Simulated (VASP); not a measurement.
# YSb (Fm-3m) in VASP: further runs

Runs on YSb. Level: r2SCAN. Tasks: single point, relaxation of cell and atoms.

All numbers are computed with VASP 6.6.1; they aren't measurements. Logs are shortened: lines on timing, memory, paths and dates and some standing lists are left out, and cuts for length are marked.

## (1) The cell of the first run

It takes space group Fm-3m (No. 225, cubic). Conventional cell: a = 6.210 Å, b = 6.210 Å, c = 6.210 Å, α = 90.00°, β = 90.00°, γ = 90.00°. Within 4.1 Å of Y (site symmetry m-3m) lie 6 Sb at 3.10 Å. Sb (site symmetry m-3m) has 6 Y at 3.10 Å within 4.1 Å.

## (2) Single point, r2SCAN

File POSCAR:

```
YSb
1.0
    0.0000000000      3.1047699363      3.1047699363
    3.1047699363      0.0000000000      3.1047699363
    3.1047699363      3.1047699363      0.0000000000
Y Sb
1 1
Direct
    0.5000000000      0.5000000000      0.5000000000
    0.0000000000      0.0000000000      0.0000000000
```

File INCAR.step1:

```
SYSTEM = YSb
ALGO = Normal
EDIFF = 1E-4
ENCUT = 520
GGA = PE
ISMEAR = -1
LASPH = .True.
LCHARG = .False.
LREAL = .False.
LWAVE = .True.
NBANDS = 15
NELM = 60
PREC = Accurate
SIGMA = 0.05
```

File INCAR.step2:

```
SYSTEM = YSb
ALGO = Normal
EDIFF = 1E-7
ENCUT = 520
ISIF = 2
ISMEAR = -1
ISTART = 1
LASPH = .True.
LCHARG = .True.
LELF = .True.
LMIXTAU = .True.
LREAL = .False.
LVHAR = .True.
LWAVE = .False.
METAGGA = R2SCAN
NBANDS = 15
NELM = 60
PREC = Accurate
SIGMA = 0.05
```

File KPOINTS:

```
k-points
0
Gamma
  11 11 11
  0 0 0
```

Potentials or basis: VASP PAW PBE potentials, release 64 (Y_sv, Sb).

Started as:

```console
$ cat potpaw_PBE.64/Y_sv/POTCAR potpaw_PBE.64/Sb/POTCAR > POTCAR
$ cp INCAR.step1 INCAR
$ mpirun -np 1 vasp_std > vasp.out
$ cp INCAR.step2 INCAR
$ mpirun -np 1 vasp_std > vasp.out
```

OUTCAR:

```text
SYSTEM = YSb
   EDIFF = 1E-7
   ENCUT = 520
   ISIF = 2
   ISMEAR = -1
   ISTART = 1
   LASPH = .True.
   LREAL = .False.
   METAGGA = R2SCAN
   NELM = 60
   PREC = Accurate

 ion  position               nearest neighbor table
   1  0.500  0.500  0.500-   2 3.10   2 3.10   2 3.10   2 3.10   2 3.10   2 3.10
   2  0.000  0.000  0.000-   1 3.10   1 3.10   1 3.10   1 3.10   1 3.10   1 3.10

  LATTYP: Found a face centered cubic cell.
 ALAT       =     6.2095398726

  Lattice vectors:

 A1 = (   0.0000000000,   3.1047699363,   3.1047699363)
 A2 = (   3.1047699363,   0.0000000000,   3.1047699363)
 A3 = (   3.1047699363,   3.1047699363,   0.0000000000)

Analysis of symmetry for initial positions (statically):
=====================================================================
 Subroutine PRICEL returns:
 Original cell was already a primitive cell.

 Routine SETGRP: Setting up the symmetry group for a
 face centered cubic supercell.

 Subroutine GETGRP returns: Found 48 space group operations
 (whereof 48 operations were pure point group operations)
 out of a pool of 48 trial point group operations.

The static configuration has the point symmetry O_h .

Analysis of symmetry for dynamics (positions and initial velocities):
=====================================================================
 Subroutine PRICEL returns:
 Original cell was already a primitive cell.

 Routine SETGRP: Setting up the symmetry group for a
 face centered cubic supercell.

 Subroutine GETGRP returns: Found 48 space group operations
 (whereof 48 operations were pure point group operations)
 out of a pool of 48 trial point group operations.

The dynamic configuration has the point symmetry O_h .

 Subroutine INISYM returns: Found 48 space group operations
 (whereof 48 operations are pure point group operations),
 and found     1 'primitive' translations

----------------------------------------------------------------------------------------

                                     Primitive cell

  volume of cell :      59.8575

  direct lattice vectors                    reciprocal lattice vectors
     0.000000000  3.104769936  3.104769936    -0.161042528  0.161042528  0.161042528
     3.104769936  0.000000000  3.104769936     0.161042528 -0.161042528  0.161042528
     3.104769936  3.104769936  0.000000000     0.161042528  0.161042528 -0.161042528

  length of vectors
     4.390807752  4.390807752  4.390807752     0.278933841  0.278933841  0.278933841

  position of ions in fractional coordinates (direct lattice)
     0.500000000  0.500000000  0.500000000
     0.000000000  0.000000000  0.000000000

  ion indices of the primitive-cell ions
   primitive index   ion index
                 1           1
                 2           2

----------------------------------------------------------------------------------------

 KPOINTS: k-points

Automatic generation of k-mesh.
 Grid dimensions read from file:
 generate k-points for:   11   11   11

 Generating k-lattice:

  Cartesian coordinates                     Fractional coordinates (reciprocal lattice)
    -0.014640230  0.014640230  0.014640230     0.090909091  0.000000000  0.000000000
     0.014640230 -0.014640230  0.014640230     0.000000000  0.090909091  0.000000000
     0.014640230  0.014640230 -0.014640230     0.000000000  0.000000000  0.090909091

  Length of vectors
     0.025357622  0.025357622  0.025357622

  Shift w.r.t. Gamma in fractional coordinates (k-lattice)
     0.000000000  0.000000000  0.000000000

 Subroutine IBZKPT returns following result:
 ===========================================

 Found     56 irreducible k-points:

 Following reciprocal coordinates:
            Coordinates               Weight
  0.000000  0.000000  0.000000      1.000000
  0.090909  0.000000  0.000000      8.000000
  0.181818  0.000000  0.000000      8.000000
  0.272727  0.000000  0.000000      8.000000
  0.363636  0.000000  0.000000      8.000000
  0.454545  0.000000  0.000000      8.000000
[... 16 lines left out ...]
 -0.272727  0.181818  0.000000     24.000000
 -0.181818  0.181818  0.000000     12.000000
 [... further k-points ...]
   k-points           NKPTS =     56   k-points in BZ     NKDIM =     56   number of bands    NBANDS=     15
   number of dos      NEDOS =    301   number of ions     NIONS =      2
   total plane-waves  NPLWV =  46656
   dimension x,y,z NGX =    36 NGY =   36 NGZ =   36
   dimension x,y,z NGXF=    72 NGYF=   72 NGZF=   72
   ions per type =               1   1
   NGX,Y,Z   is equivalent  to a cutoff of  13.63, 13.63, 13.63 a.u.
   NGXF,Y,Z  is equivalent  to a cutoff of  27.26, 27.26, 27.26 a.u.
 SYSTEM =  YSb
   PREC   = accura    normal or accurate (medium, high low for compatibility)
   ISTART =      1    job   : 0-new  1-cont  2-samecut
   ICHARG =      0    charge: 1-file 2-atom 10-const
   ISPIN  =      1    spin polarized calculation?
   LNONCOLLINEAR =      F non collinear calculations
   LSORBIT =      F    spin-orbit coupling
   LASPH  =      T    aspherical Exc in radial PAW
   ENCUT  =  520.0 eV  38.22 Ry    6.18 a.u.   8.16  8.16  8.16*2*pi/ulx,y,z
   NELM   =     60;   NELMIN=  2; NELMDL=  0     # of ELM steps
   EDIFF  = 0.1E-06   stopping-criterion for ELM
   LREAL  =      F    real-space projection
   EDIFFG = 0.1E-05   stopping-criterion for IOM
   NSW    =      0    number of steps for IOM
   IBRION =     -1    ionic relax: 0-MD 1-quasi-New 2-CG
   NFREE  =      0    steps in history (QN), initial steepest desc. (CG)
   ISIF   =      2    stress and relaxation
   ISYM   =      2    0-nonsym 1-usesym 2-fastsym
   POTIM  = 0.5000    time-step for ionic-motion
   TEBEG  =    0.0;   TEEND  =   0.0 temperature during run
   PSTRESS=    0.0 pullay stress
   NELECT =      16.0000    total number of electrons
   NUPDOWN=      -1.0000    fix difference up-down
   EMIN   =  10.00;   EMAX   =-10.00  energy-range for DOS
   EFERMI =   0.00;   METHOD = LEGACY
   ISMEAR =    -1;   SIGMA  =   0.05  broadening in eV -4-tet -1-fermi 0-gaus
   EFERMI_NEDOS =   21; number of points for ismear=-14 and -15
   IALGO  =     38    algorithm
   IMIX   =      4    mixing-type and parameters
     AMIX     =   0.40;   BMIX     =  1.00
     AMIX_MAG =   1.60;   BMIX_MAG =  1.00
  volume/ion in A,a.u.               =      29.93       201.97
  Fermi-wavevector in a.u.,A,eV,Ry     =   1.054570  1.992848 15.131282  1.112118
  Thomas-Fermi vector in A             =   2.189735
   LORBIT       =      0    0 simple, 1 ext, 2 COOP (PROOUT), +10 PAW based schemes
   METAGGA = R2SCAN    functional components
   LHFCALC =     F    Hartree Fock is set to
   AEXX    =    0.0000 exact exchange contribution
   IVDW    =     0    specifies the selected vdW correction
   LEPSILON=     F    determine dielectric tensor
   LRPA    =     F    only Hartree local field effects (RPA)
 non-spin polarized calculation
  energy-cutoff  :      520.00
  volume of cell :       59.86
 maximum number of plane-waves:      1639
 NGX is ok and might be reduce to    36
   NGX = 17   NGY = 17   NGZ = 17

 number of electron      15.9999999 magnetization

 Free energy of the ion-electron system (eV)
  ---------------------------------------------------
  ext. energy  EPLUGINS =         0.00000000
  ---------------------------------------------------
  free energy    TOTEN  =       -48.79232797 eV

  energy without entropy =      -48.79021999  energy(sigma->0) =      -48.79127398

 E-fermi :   5.1650     XC(G=0): -10.1042

 val. band max:        5.1131038296   @ k =   0.0909   0.0000   0.0000
 cond. band min:       5.1851926998   @ k =   0.0909   0.0909   0.0000
 fundamental gap:      0.0720888701
 Fermi energy:         5.1650342469

 k-point     1 :       0.0000    0.0000    0.0000
  band No.  band energies     occupation
      1     -39.4586      2.00000
      2     -18.7507      2.00000
      3     -18.7507      2.00000
      4     -18.7507      2.00000
      5      -5.1936      2.00000
      6       5.6751      0.00007
      7       5.6751      0.00007
      8       5.6751      0.00007
      9       6.3709      0.00000
     10       6.3709      0.00000
     11       6.3709      0.00000
     12       6.8589      0.00000
     13       6.8590      0.00000
     14       9.6599      0.00000
     15      12.1976      0.00000

 k-point     2 :       0.0909    0.0000    0.0000
  band No.  band energies     occupation
      1     -39.4582      2.00000
      2     -18.7588      2.00000
      3     -18.7510      2.00000
      4     -18.7510      2.00000
      5      -5.1047      2.00000
      6       4.8331      1.99739
      7       5.1131      1.47719
      8       5.1131      1.47716
      9       6.5238      0.00000
     10       6.5238      0.00000
     11       6.7368      0.00000
     12       7.5039      0.00000
     13       7.5039      0.00000
     14      10.1820      0.00000
     15      12.4453      0.00000

 k-point     3 :       0.1818    0.0000    0.0000
  band No.  band energies     occupation
      1     -39.4572      2.00000
      2     -18.7804      2.00000
      3     -18.7518      2.00000
      4     -18.7518      2.00000
      5      -4.8502      2.00000
      6       3.5735      2.00000
      7       4.3746      2.00000
      8       4.3746      2.00000
      9       6.8131      0.00000
     10       6.8131      0.00000
     11       6.9937      0.00000
     12       8.6375      0.00000
     13       8.6375      0.00000
     14      11.2025      0.00000
     15      12.9007      0.00000
[... 343 lines left out ...]
 k-point    23 :      -0.2727    0.1818    0.0000
  band No.  band energies     occupation
      1     -39.4541      2.00000
      2     -18.8202      2.00000
      3     -18.7771      2.00000
      4     -18.7529      2.00000
      5      -4.0554      2.00000
      6       1.6789      2.00000
      7       3.2154      2.00000
      8       3.3271      2.00000
      9       7.4006      0.00000
     10       7.8070      0.00000
     11       8.3845      0.00000
     12       8.8367      0.00000
     13      10.3775      0.00000
     14      11.9849      0.00000
     15      12.9152      0.00000

 k-point    24 :      -0.1818    0.1818    0.0000
  band No.  band energies     occupation
      1     -39.4553      2.00000
      2     -18.8038      2.00000
      3     -18.7707      2.00000
      4     -18.7502      2.00000
      5      -4.3851      2.00000
      6       2.3129      2.00000
      7       3.5872      2.00000
      8       3.6631      2.00000
      9       7.0189      0.00000
     10       7.6642      0.00000
     11       7.9835      0.00000
     12       8.2515      0.00000
     13      10.9920      0.00000
     14      11.1138      0.00000
     15      13.0663      0.00000

 [... further k-points ...]

------------------------ aborting loop because EDIFF is reached ----------------------------------------

  FORCE on cell =-STRESS in cart. coord.  units (eV):
  Direction    XX          YY          ZZ          XY          YZ          ZX
  --------------------------------------------------------------------------------------
  -------------------------------------------------------------------------------------
  Total        0.0254756      0.0254756      0.0254756      0.0000000     -0.0000000      0.0000000
  in kB        0.6818950      0.6818950      0.6818950      0.0000000     -0.0000000      0.0000000
  external PRESSURE =       0.6818950 kB  Pullay stress =       0.0000000 kB

 VOLUME and BASIS-vectors are now :
 -----------------------------------------------------------------------------
  energy-cutoff  :      520.00
  volume of cell :       59.86
      direct lattice vectors                 reciprocal lattice vectors
     0.000000000  3.104769936  3.104769936    -0.161042528  0.161042528  0.161042528
     3.104769936  0.000000000  3.104769936     0.161042528 -0.161042528  0.161042528
     3.104769936  3.104769936  0.000000000     0.161042528  0.161042528 -0.161042528

 POSITION                                       TOTAL-FORCE (eV/Angst)
 -----------------------------------------------------------------------------------
      3.10477      3.10477      3.10477        -0.000000     -0.000000      0.000000
      0.00000      0.00000      0.00000         0.000000      0.000000     -0.000000
 -----------------------------------------------------------------------------------
    total drift:                                0.000000      0.000000      0.000000

  FREE ENERGIE OF THE ION-ELECTRON SYSTEM (eV)
  ---------------------------------------------------
  free  energy   TOTEN  =       -48.7923279680 eV

  energy  without entropy=      -48.7902199865  energy(sigma->0) =      -48.79127398
```

Wall time 6.6 min (1 thread of AMD EPYC 9R14 (Zen 4), shared host); peak memory 0.23 GiB.

Results:

```
Free energy            : -48.7923 eV
Pressure               : 0.1 GPa
Band gap on the k mesh : zero (bands 8 and 9 overlap by 0.83 eV)
```

Caveat: the PAW data sets were made with another functional, which shifts forces and pressure a little; spin-orbit coupling is left out, which moves the levels of the heavy elements.

## (3) Relaxation of cell and atoms, r2SCAN

File POSCAR:

```
YSb
1.0
    0.0000000000      3.1057886000      3.1057886000
    3.1057886000      0.0000000000      3.1057886000
    3.1057886000      3.1057886000      0.0000000000
Y Sb
1 1
Direct
    0.5000000000      0.5000000000      0.5000000000
    0.0000000000      0.0000000000      0.0000000000
```

File INCAR.step1:

```
SYSTEM = YSb
ALGO = Normal ; EDIFF = 1E-4
ENCUT = 600 ; GGA = PE
ISMEAR = -1 ; LASPH = .TRUE.
LCHARG = .FALSE. ; LREAL = .FALSE.
LWAVE = .TRUE. ; NELM = 60
PREC = Accurate ; SIGMA = 0.05
```

File INCAR.step2:

```
SYSTEM = YSb
ALGO = Normal ; EDIFF = 1E-6
EDIFFG = -0.01 ; ENCUT = 600
IBRION = 2 ; ISIF = 3
ISMEAR = -1 ; ISTART = 1
LASPH = .TRUE. ; LCHARG = .FALSE.
LMIXTAU = .TRUE. ; LREAL = .FALSE.
LWAVE = .FALSE. ; METAGGA = R2SCAN
NELM = 60 ; NSW = 80
PREC = Accurate ; SIGMA = 0.05
```

File KPOINTS:

```
k-points
0
G
  11 11 11
  0 0 0
```

Potentials or basis: VASP PAW PBE potentials, release 64 (Y_sv, Sb).

Started as:

```console
$ cat potpaw_PBE.64/Y_sv/POTCAR potpaw_PBE.64/Sb/POTCAR > POTCAR
$ cp INCAR.step1 INCAR
$ mpirun -np 1 vasp_std > vasp.out
$ cp INCAR.step2 INCAR
$ mpirun -np 1 vasp_std > vasp.out
```

OUTCAR:

```text
SYSTEM = YSb
   EDIFF = 1E-6
   EDIFFG = -0.01
   ENCUT = 600
   IBRION = 2
   ISIF = 3
   ISMEAR = -1
   ISTART = 1
   LASPH = .TRUE.
   LREAL = .FALSE.
   METAGGA = R2SCAN
   NELM = 60
   NSW = 80
   PREC = Accurate

 ion  position               nearest neighbor table
   1  0.500  0.500  0.500-   2 3.11   2 3.11   2 3.11   2 3.11   2 3.11   2 3.11
   2  0.000  0.000  0.000-   1 3.11   1 3.11   1 3.11   1 3.11   1 3.11   1 3.11

  LATTYP: Found a face centered cubic cell.
 ALAT       =     6.2115772000

  Lattice vectors:
[... 549 lines left out ...]

  FORCE on cell =-STRESS in cart. coord.  units (eV):
  Direction    XX          YY          ZZ          XY          YZ          ZX
  --------------------------------------------------------------------------------------
  -------------------------------------------------------------------------------------
  Total        0.0015536      0.0015536      0.0015536      0.0000000      0.0000000     -0.0000000
  in kB        0.0415440      0.0415440      0.0415440      0.0000000      0.0000000     -0.0000000
  external PRESSURE =       0.0415440 kB  Pullay stress =       0.0000000 kB

 VOLUME and BASIS-vectors are now :
 -----------------------------------------------------------------------------
  energy-cutoff  :      600.00
  volume of cell :       59.92
      direct lattice vectors                 reciprocal lattice vectors
     0.000000000  3.105788600  3.105788600    -0.160989708  0.160989708  0.160989708
     3.105788600  0.000000000  3.105788600     0.160989708 -0.160989708  0.160989708
     3.105788600  3.105788600  0.000000000     0.160989708  0.160989708 -0.160989708

 POSITION                                       TOTAL-FORCE (eV/Angst)
 -----------------------------------------------------------------------------------
      3.10579      3.10579      3.10579         0.000000      0.000000     -0.000000
      0.00000      0.00000      0.00000        -0.000000     -0.000000      0.000000
 -----------------------------------------------------------------------------------
    total drift:                                0.000000      0.000000      0.000000

  FREE ENERGIE OF THE ION-ELECTRON SYSTEM (eV)
  ---------------------------------------------------
  free  energy   TOTEN  =       -48.7933038661 eV

  energy  without entropy=      -48.7912040084  energy(sigma->0) =      -48.79225394

 reached required accuracy - stopping structural energy minimisation
```

OUTCAR.step1:

```text
SYSTEM = YSb
   EDIFF = 1E-4
   ENCUT = 600
   GGA = PE
   ISMEAR = -1
   LASPH = .TRUE.
   LREAL = .FALSE.
[... 579 lines left out ...]
      3.10579      3.10579      3.10579        -0.000000     -0.000000     -0.000000
      0.00000      0.00000      0.00000         0.000000      0.000000      0.000000
 -----------------------------------------------------------------------------------
    total drift:                                0.000000      0.000000      0.000000

  FREE ENERGIE OF THE ION-ELECTRON SYSTEM (eV)
  ---------------------------------------------------
  free  energy   TOTEN  =       -12.9176800666 eV

  energy  without entropy=      -12.9147495193  energy(sigma->0) =      -12.91621479
```

Run time: 4.2 min. Hardware: 1 thread of AMD EPYC 9R14 (Zen 4), shared host; peak memory 0.24 GiB.

What came out:

| Property | Result |
| --- | --- |
| Free energy | -48.7933 eV |
| Pressure after relaxing | 0.0 GPa |
| Band gap on the k mesh | zero (bands 8 and 9 overlap by 0.83 eV) |

Final structure:
```
Y Sb
1.0
     0.00000    3.10579    3.10579
     3.10579    0.00000    3.10579
     3.10579    3.10579    0.00000
Y Sb
1 1
Direct
  0.50000 0.50000 0.50000
  0.00000 0.00000 0.00000
```

Caveat: the relaxation stopped at its first step, so nothing moved; the PAW data sets were made with another functional, which shifts forces and pressure a little; spin-orbit coupling is left out, which moves the levels of the heavy elements.
